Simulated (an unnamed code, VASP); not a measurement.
**Si: VASP beside the unnamed code**

```
CELL_PARAMETERS angstrom
0.00000 2.88090 2.58302
2.88090 0.00000 2.58302
2.88090 2.88090 0.00000
ATOMIC_POSITIONS crystal
Si 0.50000 0.50000 0.50000
Si 0.75000 0.75000 0.75000
```

Alike in both runs: task single point; functional PBE; k mesh 10 × 10 × 10; occupations gaussian, width 0.05 eV; no spin polarisation.

```csv
,VASP,unnamed code
version,VASP 6.6.1,unnamed code
potentials or method,"VASP PAW PBE potentials, release 64 (Si), cutoff 520 eV","scalar-relativistic, plane waves, PAW"
valence electrons in the cell,8,8
```

```csv
,VASP,unnamed code,unnamed code less VASP
gap on the k mesh at the Fermi level (eV),none,none,-
pressure (GPa),-4.1,-4.0,+0.07
"traceless stress, the component that is largest in VASP (GPa)",5.66,5.65,-0.016
```

A gap of «none» marks a metal or a gap that the smearing closes.

Time and hardware:

- unnamed code: 2.3 s of wall time on 1 thread of an Arm Neoverse V1, started by `dft run input.yaml --threads 1 --pin off --max-ram 2048MiB --backend cpu --events-out ev --progress --plain --runs-dir out`.

Each time is that of a single run on a host shared with other jobs, which can slow it. A run may also have computed things that aren't shown. The unnamed code was a development build. These times show the scale of the cost.
